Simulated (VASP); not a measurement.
Wanted: the native input for a VASP 6.6.1 run.

* Task: single point
* Functional: PBE
* Potentials or basis: VASP PAW PBE potentials, release 64 (Ga_d, Sc_sv)
* Cutoff: 520 eV
* k mesh: 3 × 2 × 3
* Occupations: fermi-dirac, width 0.1 eV
* Spin: no spin polarisation
* Dipole correction: no
* Further INCAR settings: ALGO = Fast; EDIFF = 1e-06; NBANDS = 78

The structure of Sc4Ga7 (a cell with a defect) lies in POSCAR:

```
Sc4Ga7
1.0
   -2.1021852500      3.3584190000      4.0185251300
    8.4087420000      0.0000000000     -0.0000005200
    2.1021852500      3.3584190000     -4.0185251300
Ga Sc
7 4
Direct
    0.2230490989      0.0479229265      0.8700384522
    0.7838115002      0.3982307173      0.1294798432
    0.3742512098      0.4058386024      0.7253334460
    0.2198098569      0.6157564950      0.8597037475
    0.6202860265      0.5973025522      0.2686614217
    0.8112027437      0.9440503242      0.1344856888
    0.5672918802      1.0446579860      0.3859560618
    0.8056916646      0.2950097216      0.6933449357
    0.2001902716      0.2409863735      0.2997765282
    0.7886738290      0.7572467944      0.7084487754
    0.1892078761      0.7090326424      0.3001616755
```

These files were run (other wordings do the same):

INCAR

```
PREC = Accurate
ENCUT = 520
EDIFF = 1E-6
ISMEAR = -1
SIGMA = 0.1
LREAL = False
LASPH = True
NELM = 100
ALGO = Fast
ISIF = 2
LWAVE = False
LCHARG = False
GGA = PE
NBANDS = 78
```

KPOINTS

```
Automatic mesh
0
Gamma
  3 2 3
```

Potentials or basis: VASP PAW PBE potentials, release 64 (Ga_d, Sc_sv).

Command:

```sh
$ cat potpaw_PBE.64/Ga_d/POTCAR potpaw_PBE.64/Sc_sv/POTCAR > POTCAR
$ mpirun -np 1 vasp_std > vasp.out
```

Results of the run:

* Pressure: -4.5 GPa
* Largest force: 0.166 eV/Å
* Band gap on the k mesh: none (metal or under the smearing width)

Caveat: the k mesh is coarse (spacing up to 0.42 Å⁻¹), so the values aren't converged.

It took 3.1 min on 1 thread of Intel(R) Xeon(R) 6975P-C (Granite Rapids), with other jobs on the host, peak memory 0.4 GiB.
